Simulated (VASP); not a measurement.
# Gap, carriers and strain in SiC (F-43m), part 2 of 3

Wanted: where the band edges of SiC lie, how heavy the carriers are and how strain moves the gap. The start is a cell from a database of measured crystal structures.

VASP 6.6.1, plane waves and PAW; the level of theory is named at each step.

So far, least gap on mesh and path (eV): step 3 (bands on a dense mesh, LDA) 1.30; step 5 (bands with spin-orbit coupling, LDA, spin-orbit coupling) 1.30.

### 8. Bands on the mesh of the strain series

The unstrained gap is taken on the mesh of the strained cells, so that mesh errors cancel.

Contents of INCAR:

```
SYSTEM = SiC
PREC = Accurate
ENCUT = 520
EDIFF = 1E-06
NELM = 100
ISMEAR = 0
SIGMA = 0.02
LREAL = .FALSE.
ALGO = Normal
GGA = CA
NBANDS = 16
LORBIT = 11
LWAVE = .FALSE.
LCHARG = .FALSE.
KPAR = 4
ISIF = 2
```

Contents of POSCAR:

```
SiC
1.0
    0.0000000000      2.1790000000      2.1790000000
    2.1790000000      0.0000000000      2.1790000000
    2.1790000000      2.1790000000      0.0000000000
Si C
1 1
Direct
    0.0000000000      0.0000000000      0.0000000000
    0.2500000000      0.2500000000      0.2500000000
```

Contents of KPOINTS:

```
Automatic mesh
0
Gamma
10 10 10
0 0 0
```

Contents of KPOINTS_OPT:

```
Line mode
16
Line-mode
Reciprocal
  0.00000000   0.00000000   0.00000000 GAMMA
  0.50000000   0.00000000   0.50000000 X

  0.50000000   0.00000000   0.50000000 X
  0.50000000   0.25000000   0.75000000 W

  0.50000000   0.25000000   0.75000000 W
  0.37500000   0.37500000   0.75000000 K

  0.37500000   0.37500000   0.75000000 K
  0.00000000   0.00000000   0.00000000 GAMMA

  0.00000000   0.00000000   0.00000000 GAMMA
  0.50000000   0.50000000   0.50000000 L

  0.50000000   0.50000000   0.50000000 L
  0.62500000   0.25000000   0.62500000 U

  0.62500000   0.25000000   0.62500000 U
  0.50000000   0.25000000   0.75000000 W

  0.50000000   0.25000000   0.75000000 W
  0.50000000   0.50000000   0.50000000 L

  0.50000000   0.50000000   0.50000000 L
  0.37500000   0.37500000   0.75000000 K

  0.62500000   0.25000000   0.62500000 U
  0.50000000   0.00000000   0.50000000 X
```

Potentials, in the order of the species: Si and C (LDA family, release 64).

Command:

```
$ mpirun -np 4 vasp_std
```

Run time: 3.2 s. Hardware: 4 MPI ranks of Intel Xeon 6975P-C (Granite Rapids), shared host; peak memory 0.5 GiB; 11 s of CPU time.

Numbers from this step:

```yaml
scf_cycles: 11
bands: 16
irreducible_k_points: 47
fermi_energy: 8.199 eV
pressure: -4.025 GPa
least_gap_on_mesh_and_path: 1.304 eV
least_direct_gap_on_mesh_and_path: 4.498 eV
least_direct_gap_at_k: 0.5, 0, 0.5
```

The electronic bands at the labelled points (eV, zero at the valence-band top; v1 is the highest filled band, c1 the lowest empty one):

```tsv
point	v3	v2	v1	c1	c2	c3	c4
Γ	0.00	0.00	0.00	6.29	7.19	7.19	7.19
0.53 of the way	-3.63	-2.09	-2.09	3.67	5.98	10.76	10.76
X	-7.81	-3.19	-3.19	1.30	4.19	13.83	13.83
0.47 of the way	-7.54	-4.00	-3.98	2.82	5.69	12.03	13.32
W	-7.03	-5.02	-4.71	5.13	9.34	9.36	9.61
0.47 of the way	-7.16	-5.38	-3.69	4.25	8.00	10.25	11.37
K	-7.28	-5.57	-2.60	3.03	7.65	11.70	12.30
0.47 of the way	-4.76	-3.24	-0.65	6.46	7.95	8.26	9.04
Γ	0.00	0.00	0.00	6.29	7.19	7.19	7.19
0.47 of the way	-3.88	-0.55	-0.55	6.01	7.81	7.81	9.08
L	-8.56	-1.05	-1.05	5.39	7.13	7.13	9.92
0.53 of the way	-7.94	-3.61	-1.80	4.54	8.18	9.05	10.95
U	-7.28	-5.57	-2.60	3.03	7.65	11.70	12.30
0.53 of the way	-7.16	-5.38	-3.69	4.25	8.00	10.25	11.37
W	-7.03	-5.02	-4.71	5.13	9.34	9.36	9.61
0.53 of the way	-7.93	-3.48	-2.12	5.21	7.09	9.73	10.91
L	-8.56	-1.05	-1.05	5.39	7.13	7.13	9.92
0.53 of the way	-7.94	-3.61	-1.80	4.54	8.18	9.05	10.95
K	-7.28	-5.57	-2.60	3.03	7.65	11.70	12.30
jump to U	-7.28	-5.57	-2.60	3.03	7.65	11.70	12.30
0.53 of the way	-7.67	-4.14	-3.06	1.97	5.05	13.25	13.44
X	-7.81	-3.19	-3.19	1.30	4.19	13.83	13.83
```

Of the projections kept (Si, C), the largest for each band there; the rest of the weight can lie on other orbitals:

```tsv
point	v3	v2	v1	c1	c2	c3	c4
Γ	C 0.89	C 0.89	C 0.89	C 0.79	Si 0.98	Si 0.98	Si 0.98
X	Si 0.65	C 0.58	C 0.58	Si 0.50	Si 0.89	C 0.59	C 0.59
W	Si 0.69	C 0.61	Si 0.54	C 0.98	C 0.55	Si 0.69	Si 0.71
K	Si 0.66	C 0.52	C 0.61	Si 0.53	C 0.54	C 0.51	C 0.65
Γ	C 0.89	C 0.89	C 0.89	C 0.79	Si 0.98	Si 0.98	Si 0.98
L	Si 0.61	C 0.73	C 0.73	Si 0.58	Si 0.91	Si 0.91	C 0.93
```

The path shows an indirect gap of 1.30 eV (valence top at Γ, conduction bottom at X). The least direct gap is 4.50 eV.

### 9. Strained cell, atoms relaxed, strain hydrostatic -0.5 %

Strain can move atoms inside the cell where symmetry leaves them free, so a relaxation comes before the gap is read.

INCAR: that of step 8 with these lines changed.

```diff
@@ -10,3 +10,3 @@
 GGA = CA
-NBANDS = 16
+NBANDS = 10
 LORBIT = 11
@@ -15,2 +15,5 @@
 KPAR = 4
+IBRION = 2
+NSW = 30
 ISIF = 2
+EDIFFG = -0.003
```

Contents of POSCAR:

```
SiC
1.0
    0.0000000000      2.1681050000      2.1681050000
    2.1681050000      0.0000000000      2.1681050000
    2.1681050000      2.1681050000      0.0000000000
Si C
1 1
Direct
    0.0000000000      0.0000000000      0.0000000000
    0.2500000000      0.2500000000      0.2500000000
```

KPOINTS is that of step 8.

Command:

```
$ mpirun -np 4 vasp_std
```

The job ended after 1.4 s (4 MPI ranks; peak memory 0.46 GiB; 3.3 s of CPU time).

The forces vanish from the start, and no atom moves.

Numbers from this step:

```
bands                          : 10
Fermi energy                   : 8.373 eV
pressure                       : -0.7257 GPa
least direct gap at k          : 0.5, 0.5, 0
gap on the k-mesh              : 1.291 eV
least direct gap on the k-mesh : 4.514 eV
```

### 10. Bands of the strained cell, strain hydrostatic -0.5 %

The gap is read at the strained, relaxed geometry.

INCAR: that of step 9 with these lines changed.

```diff
@@ -10,3 +10,3 @@
 GGA = CA
-NBANDS = 10
+NBANDS = 16
 LORBIT = 11
@@ -15,5 +15,2 @@
 KPAR = 4
-IBRION = 2
-NSW = 30
 ISIF = 2
-EDIFFG = -0.003
```

POSCAR is that of step 9.

KPOINTS is that of step 9.

KPOINTS_OPT is that of step 8.

Command:

```
$ mpirun -np 4 vasp_std
```

The job ended after 3.2 s (4 MPI ranks; peak memory 0.51 GiB; 11 s of CPU time).

This step gave:

```yaml
bands: 16
fermi_energy: 8.412 eV
pressure: -0.7256 GPa
least_gap_on_mesh_and_path: 1.291 eV
least_direct_gap_on_mesh_and_path: 4.514 eV
least_direct_gap_at_k: 0.5, 0, 0.5
```

The electronic bands at the labelled points (eV, zero at the valence-band top; v1 is the highest filled band, c1 the lowest empty one):

```tsv
point	v3	v2	v1	c1	c2	c3	c4
Γ	0.00	0.00	0.00	6.47	7.30	7.30	7.30
0.47 of the way	-2.97	-1.80	-1.80	4.33	6.58	10.26	10.26
X	-7.86	-3.22	-3.22	1.29	4.24	14.00	14.00
0.53 of the way	-7.50	-4.22	-4.18	3.19	6.16	11.74	13.10
W	-7.05	-5.09	-4.77	5.15	9.49	9.51	9.68
0.53 of the way	-7.21	-5.49	-3.52	4.05	8.00	10.58	11.76
K	-7.31	-5.65	-2.62	3.05	7.73	11.83	12.47
0.47 of the way	-4.78	-3.27	-0.65	6.54	8.07	8.36	9.17
Γ	0.00	0.00	0.00	6.47	7.30	7.30	7.30
0.53 of the way	-4.69	-0.66	-0.66	6.01	7.85	7.85	9.53
L	-8.64	-1.06	-1.06	5.53	7.19	7.19	10.00
0.47 of the way	-8.15	-3.17	-1.67	4.88	7.92	8.73	11.13
U	-7.31	-5.65	-2.62	3.05	7.73	11.83	12.47
0.47 of the way	-7.21	-5.49	-3.52	4.05	8.00	10.58	11.76
W	-7.05	-5.09	-4.77	5.15	9.49	9.51	9.68
0.47 of the way	-7.82	-3.96	-2.46	5.14	7.41	10.41	10.94
L	-8.64	-1.06	-1.06	5.53	7.19	7.19	10.00
0.53 of the way	-8.01	-3.64	-1.81	4.58	8.30	9.14	11.10
K	-7.31	-5.65	-2.62	3.05	7.73	11.83	12.47
jump to U	-7.31	-5.65	-2.62	3.05	7.73	11.83	12.47
0.47 of the way	-7.68	-4.40	-3.05	2.11	5.38	13.24	13.50
X	-7.86	-3.22	-3.22	1.29	4.24	14.00	14.00
```

Of the projections kept (Si, C), the largest for each band there; the rest of the weight can lie on other orbitals:

```tsv
point	v3	v2	v1	c1	c2	c3	c4
Γ	C 0.89	C 0.89	C 0.89	C 0.80	Si 0.98	Si 0.98	Si 0.98
X	Si 0.65	C 0.58	C 0.58	Si 0.50	Si 0.90	C 0.60	C 0.60
W	Si 0.69	C 0.61	Si 0.54	C 0.98	Si 0.69	C 0.54	Si 0.70
K	Si 0.66	C 0.52	C 0.61	Si 0.53	C 0.54	C 0.51	C 0.65
Γ	C 0.89	C 0.89	C 0.89	C 0.80	Si 0.98	Si 0.98	Si 0.98
L	Si 0.61	C 0.73	C 0.73	Si 0.58	Si 0.91	Si 0.91	C 0.93
```

The path shows an indirect gap of 1.29 eV (valence top at Γ, conduction bottom at X). The least direct gap is 4.51 eV.

### 11. Strained cell, atoms relaxed, strain hydrostatic 0.5 %

INCAR: that of step 10 with these lines changed.

```diff
@@ -10,3 +10,3 @@
 GGA = CA
-NBANDS = 16
+NBANDS = 10
 LORBIT = 11
@@ -15,2 +15,5 @@
 KPAR = 4
+IBRION = 2
+NSW = 30
 ISIF = 2
+EDIFFG = -0.003
```

Contents of POSCAR:

```
SiC
1.0
    0.0000000000      2.1898950000      2.1898950000
    2.1898950000      0.0000000000      2.1898950000
    2.1898950000      2.1898950000      0.0000000000
Si C
1 1
Direct
    0.0000000000      0.0000000000      0.0000000000
    0.2500000000      0.2500000000      0.2500000000
```

KPOINTS is that of step 10.

Command:

```
$ mpirun -np 4 vasp_std
```

Wall time 1.4 s (4 MPI ranks); peak memory 0.46 GiB; 3.5 s of CPU time.

The forces vanish from the start, and no atom moves.

### 12. Bands of the strained cell, strain hydrostatic 0.5 %

INCAR: that of step 11 with these lines changed.

```diff
@@ -10,3 +10,3 @@
 GGA = CA
-NBANDS = 10
+NBANDS = 16
 LORBIT = 11
@@ -15,5 +15,2 @@
 KPAR = 4
-IBRION = 2
-NSW = 30
 ISIF = 2
-EDIFFG = -0.003
```

POSCAR is that of step 11.

KPOINTS is that of step 11.

KPOINTS_OPT is that of step 10.

Command:

```
$ mpirun -np 4 vasp_std
```

The job ended after 3.4 s (4 MPI ranks; peak memory 0.54 GiB).

The run ends at a pressure of -7.12 GPa.

### 13. Strained cell, atoms relaxed, strain along x -0.5 %

INCAR: that of step 12 with these lines changed.

```diff
@@ -10,3 +10,3 @@
 GGA = CA
-NBANDS = 16
+NBANDS = 10
 LORBIT = 11
@@ -15,2 +15,5 @@
 KPAR = 4
+IBRION = 2
+NSW = 30
 ISIF = 2
+EDIFFG = -0.003
```

Contents of POSCAR:

```
SiC
1.0
    0.0000000000      2.1790000000      2.1790000000
    2.1681050000      0.0000000000      2.1790000000
    2.1681050000      2.1790000000      0.0000000000
Si C
1 1
Direct
    0.0000000000      0.0000000000      0.0000000000
    0.2500000000      0.2500000000      0.2500000000
```

KPOINTS is that of step 12.

Command:

```
$ mpirun -np 4 vasp_std
```

Run time: 2 s. Hardware: 4 MPI ranks; peak memory 0.5 GiB; 5.7 s of CPU time.

The run keeps the 8 symmetry operations of its start, so it cannot find a distortion of lower symmetry.

The forces vanish from the start, and no atom moves.

### 14. Bands of the strained cell, strain along x -0.5 %

INCAR: that of step 13 with these lines changed.

```diff
@@ -10,3 +10,3 @@
 GGA = CA
-NBANDS = 10
+NBANDS = 16
 LORBIT = 11
@@ -15,5 +15,2 @@
 KPAR = 4
-IBRION = 2
-NSW = 30
 ISIF = 2
-EDIFFG = -0.003
```

POSCAR is that of step 13.

KPOINTS is that of step 13.

Contents of KPOINTS_OPT:

```
Line mode
16
Line-mode
Reciprocal
  0.00000000   0.00000000   0.00000000 GAMMA
  0.50000000   0.00000000   0.50000000 X

  0.50000000   0.00000000   0.50000000 X
  0.75251888   0.25251888   0.50000000 Y

  0.75251888   0.25251888   0.50000000 Y
  0.75251888   0.37625944   0.37625944 S

  0.75251888   0.37625944   0.37625944 S
  0.00000000   0.00000000   0.00000000 GAMMA

  0.00000000   0.00000000   0.00000000 GAMMA
  0.00000000  -0.50000000  -0.50000000 Z

  0.00000000  -0.50000000  -0.50000000 Z
  0.24748112  -0.37625944  -0.37625944 S1

  0.24748112  -0.37625944  -0.37625944 S1
  0.50000000   0.00000000   0.00000000 N

  0.50000000   0.00000000   0.00000000 N
  0.50000000  -0.25000000   0.25000000 P

  0.50000000  -0.25000000   0.25000000 P
  0.24748112  -0.50000000  -0.25251888 Y1

  0.24748112  -0.50000000  -0.25251888 Y1
  0.00000000  -0.50000000  -0.50000000 Z

  0.50000000   0.00000000   0.50000000 X
  0.50000000  -0.25000000   0.25000000 P
```

Command:

```
$ mpirun -np 4 vasp_std
```

Run time: 4.6 s. Hardware: 4 MPI ranks; peak memory 0.58 GiB.

The run ends at a pressure of -2.95 GPa.

### 15. Strained cell, atoms relaxed, strain along x 0.5 %

INCAR: that of step 14 with these lines changed.

```diff
@@ -10,3 +10,3 @@
 GGA = CA
-NBANDS = 16
+NBANDS = 10
 LORBIT = 11
@@ -15,2 +15,5 @@
 KPAR = 4
+IBRION = 2
+NSW = 30
 ISIF = 2
+EDIFFG = -0.003
```

Contents of POSCAR:

```
SiC
1.0
    0.0000000000      2.1790000000      2.1790000000
    2.1898950000      0.0000000000      2.1790000000
    2.1898950000      2.1790000000      0.0000000000
Si C
1 1
Direct
    0.0000000000      0.0000000000      0.0000000000
    0.2500000000      0.2500000000      0.2500000000
```

KPOINTS is that of step 14.

Command:

```
$ mpirun -np 4 vasp_std
```

Wall time 2 s (4 MPI ranks); peak memory 0.49 GiB.

The forces vanish from the start, and no atom moves.

### 16. Bands of the strained cell, strain along x 0.5 %

INCAR: that of step 15 with these lines changed.

```diff
@@ -10,3 +10,3 @@
 GGA = CA
-NBANDS = 10
+NBANDS = 16
 LORBIT = 11
@@ -15,5 +15,2 @@
 KPAR = 4
-IBRION = 2
-NSW = 30
 ISIF = 2
-EDIFFG = -0.003
```

POSCAR is that of step 15.

KPOINTS is that of step 15.

Contents of KPOINTS_OPT:

```
Line mode
16
Line-mode
Reciprocal
  0.00000000   0.00000000   0.00000000 GAMMA
 -0.50000000  -0.50000000   0.00000000 X

 -0.50000000  -0.50000000   0.00000000 X
 -0.74751863  -0.50000000  -0.24751863 Y

 -0.74751863  -0.50000000  -0.24751863 Y
 -0.74751863  -0.37375931  -0.37375931 S

 -0.74751863  -0.37375931  -0.37375931 S
  0.00000000   0.00000000   0.00000000 GAMMA

  0.00000000   0.00000000   0.00000000 GAMMA
  0.00000000   0.50000000   0.50000000 Z

  0.00000000   0.50000000   0.50000000 Z
 -0.25248137   0.37375931   0.37375931 S1

 -0.25248137   0.37375931   0.37375931 S1
 -0.50000000   0.00000000   0.00000000 N

 -0.50000000   0.00000000   0.00000000 N
 -0.50000000  -0.25000000   0.25000000 P

 -0.50000000  -0.25000000   0.25000000 P
 -0.25248137   0.24751863   0.50000000 Y1

 -0.25248137   0.24751863   0.50000000 Y1
  0.00000000   0.50000000   0.50000000 Z

 -0.50000000  -0.50000000   0.00000000 X
 -0.50000000  -0.25000000   0.25000000 P
```

Command:

```
$ mpirun -np 4 vasp_std
```

The job ended after 4.8 s (4 MPI ranks; peak memory 0.62 GiB; 17 s of CPU time).

Within 0.02 Å the cell has space group F-43m; at a tight tolerance a small distortion makes it I-4m2.

Electronic bands along the path, in eV, zero at the valence-band top; v1 is the highest filled band, c1 the lowest empty one:

```tsv
point	v3	v2	v1	c1	c2	c3	c4
Γ	-0.03	0.00	0.00	6.22	7.14	7.14	7.16
0.53 of the way	-3.62	-2.12	-2.10	3.64	5.93	10.63	10.76
X	-7.79	-3.22	-3.21	1.28	4.13	13.67	13.83
0.47 of the way	-7.52	-4.01	-3.98	2.77	5.60	12.07	13.33
Y	-7.04	-5.01	-4.71	5.13	9.25	9.36	9.65
0.47 of the way	-7.17	-5.38	-3.66	4.31	8.07	10.19	11.24
S	-7.30	-5.58	-2.56	3.08	7.72	11.63	12.18
0.53 of the way	-4.10	-2.66	-0.42	6.83	7.57	7.99	8.78
Γ	-0.03	0.00	0.00	6.22	7.14	7.14	7.16
0.53 of the way	-3.67	-2.07	-2.07	3.65	5.97	10.70	10.70
Z	-7.85	-3.16	-3.16	1.33	4.22	13.77	13.77
0.47 of the way	-7.71	-4.12	-3.02	2.00	5.10	13.19	13.37
S1	-7.30	-5.58	-2.56	3.08	7.72	11.63	12.18
0.47 of the way	-7.94	-3.64	-1.76	4.57	8.11	9.03	10.89
N	-8.54	-1.09	-1.03	5.33	7.06	7.13	9.88
0.53 of the way	-7.74	-3.92	-2.44	5.06	7.18	10.24	10.78
P	-7.02	-5.00	-4.70	5.07	9.23	9.23	9.52
0.47 of the way	-7.27	-5.55	-2.65	3.01	7.55	11.53	12.36
Y1	-7.04	-5.01	-4.71	5.13	9.25	9.36	9.65
0.47 of the way	-7.49	-4.16	-4.12	3.24	6.14	11.52	12.80
Z	-7.85	-3.16	-3.16	1.33	4.22	13.77	13.77
jump to X	-7.79	-3.22	-3.21	1.28	4.13	13.67	13.83
0.53 of the way	-7.44	-4.18	-4.14	3.14	6.01	11.45	12.83
P	-7.02	-5.00	-4.70	5.07	9.23	9.23	9.52
```

Of the projections kept (Si, C), the largest for each band there; the rest of the weight can lie on other orbitals:

```tsv
point	v3	v2	v1	c1	c2	c3	c4
Γ	C 0.89	C 0.89	C 0.89	C 0.79	Si 0.98	Si 0.98	Si 0.98
X	Si 0.65	C 0.58	C 0.58	Si 0.51	Si 0.89	C 0.60	C 0.59
Y	Si 0.69	C 0.61	Si 0.54	C 0.98	C 0.54	Si 0.69	Si 0.64
S	Si 0.67	C 0.52	C 0.61	Si 0.53	C 0.55	C 0.51	C 0.67
Γ	C 0.89	C 0.89	C 0.89	C 0.79	Si 0.98	Si 0.98	Si 0.98
Z	Si 0.66	C 0.58	C 0.58	Si 0.50	Si 0.89	C 0.59	C 0.59
```

### 17. Deformation of the gap

This step: gap under strain, LDA; plane waves and PAW (VASP 6.6.1).

The slopes are differences of the gaps above.

No new run; the numbers come from the runs before.

Linear strain along the axis, or along all three, without spin-orbit coupling; gaps are the least on mesh and path; a direction without two finished runs is left out; the two slopes differ by curvature, or where strain splits an edge or moves it to another point. Gap under strain:

```tsv
strain	gap at -0.5 % (eV)	gap unstrained (eV)	gap at +0.5 % (eV)	slope under compression (eV per unit strain)	slope under tension (eV per unit strain)
hydrostatic	1.291	1.304	1.317	2.58	2.52
along x	1.247	1.304	1.282	11.5	-4.46
```

### 18. Orbitals for bands with HSE06

This step: PBE; plane waves and PAW (Si, C) (VASP 6.6.1).

The hybrid starts from PBE orbitals, which saves many expensive cycles.

Contents of INCAR:

```
SYSTEM = SiC
PREC = Accurate
ENCUT = 520
EDIFF = 1E-05
NELM = 100
ISMEAR = 0
SIGMA = 0.02
LREAL = .FALSE.
ALGO = Normal
GGA = PE
NBANDS = 10
LORBIT = 11
LWAVE = .TRUE.
LCHARG = .FALSE.
KPAR = 4
```

Contents of POSCAR:

```
SiC
1.0
    0.0000000000      2.1790000000      2.1790000000
    2.1790000000      0.0000000000      2.1790000000
    2.1790000000      2.1790000000      0.0000000000
Si C
1 1
Direct
    0.0000000000      0.0000000000      0.0000000000
    0.2500000000      0.2500000000      0.2500000000
```

Contents of KPOINTS:

```
Automatic mesh
0
Gamma
6 6 6
0 0 0
```

Command:

```
$ mpirun -np 4 vasp_std
```

Wall time 1.2 s (4 MPI ranks); peak memory 0.47 GiB; 2.7 s of CPU time.

(Continued in part 3 of 3.)

[Lines on the potential files, build, host, timing and source positions are cut from VASP's logs without a mark.]

[Logs are printed without paths, hosts, clocks, repeated set-up lines and the standing remarks that a program may print on its own settings, such as how far it seeks lower states.]

[Hosts, paths, dates, database ids (printed as entryN), source tags and the programs' standing remarks are cut or masked in the printed files.]

[In band tables of VASP the shares of atoms and orbitals are scaled to a sum of 1 inside the atoms' spheres.]

[Gaps and slopes under strain along one axis are those of the sampled path and mesh points; where strain splits equal valleys, another of them can be the edge.]
